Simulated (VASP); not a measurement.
## LiMg: single point with r2SCAN

LiMg:

```
CELL_PARAMETERS angstrom
3.13419 0.00000 0.00000
-1.56710 2.71429 0.00000
0.00000 0.00000 5.06700
ATOMIC_POSITIONS crystal
Li 0.00000 0.00000 0.00000
Mg 0.66667 0.33333 0.50000
```

```json
{
 "Program": "VASP 6.6.1",
 "Task": "single point",
 "Functional": "r2SCAN",
 "Potentials or basis": "VASP PAW PBE potentials, release 64 (Li_sv, Mg)",
 "Cutoff": "520 eV",
 "k mesh": "11 × 11 × 6",
 "Occupations": "fermi-dirac, width 0.05 eV",
 "Spin": "no spin polarisation"
}
```

* Band gap on the k mesh: zero (an odd number of electrons rules out a gap without spin polarisation)

Levels at points of the mesh, in eV from the Fermi level:
| k point | band 1 | band 2 | band 3 | band 4 | band 5 | band 6 | band 7 | band 8 |
| --- | --- | --- | --- | --- | --- | --- | --- | --- |
| (0.00, 0.00, 0.00) | -48.07 | -6.08 | -0.95 | 1.27 | 12.39 | 12.39 | 14.07 | 14.07 |
| (0.00, 0.00, 0.50) | -48.07 | -5.53 | -3.25 | 6.37 | 8.02 | 13.62 | 13.62 | 13.79 |

Wall time 44 s on 1 thread of Intel(R) Xeon(R) 6975P-C (Granite Rapids) (shared host), peak memory 0.18 GiB.
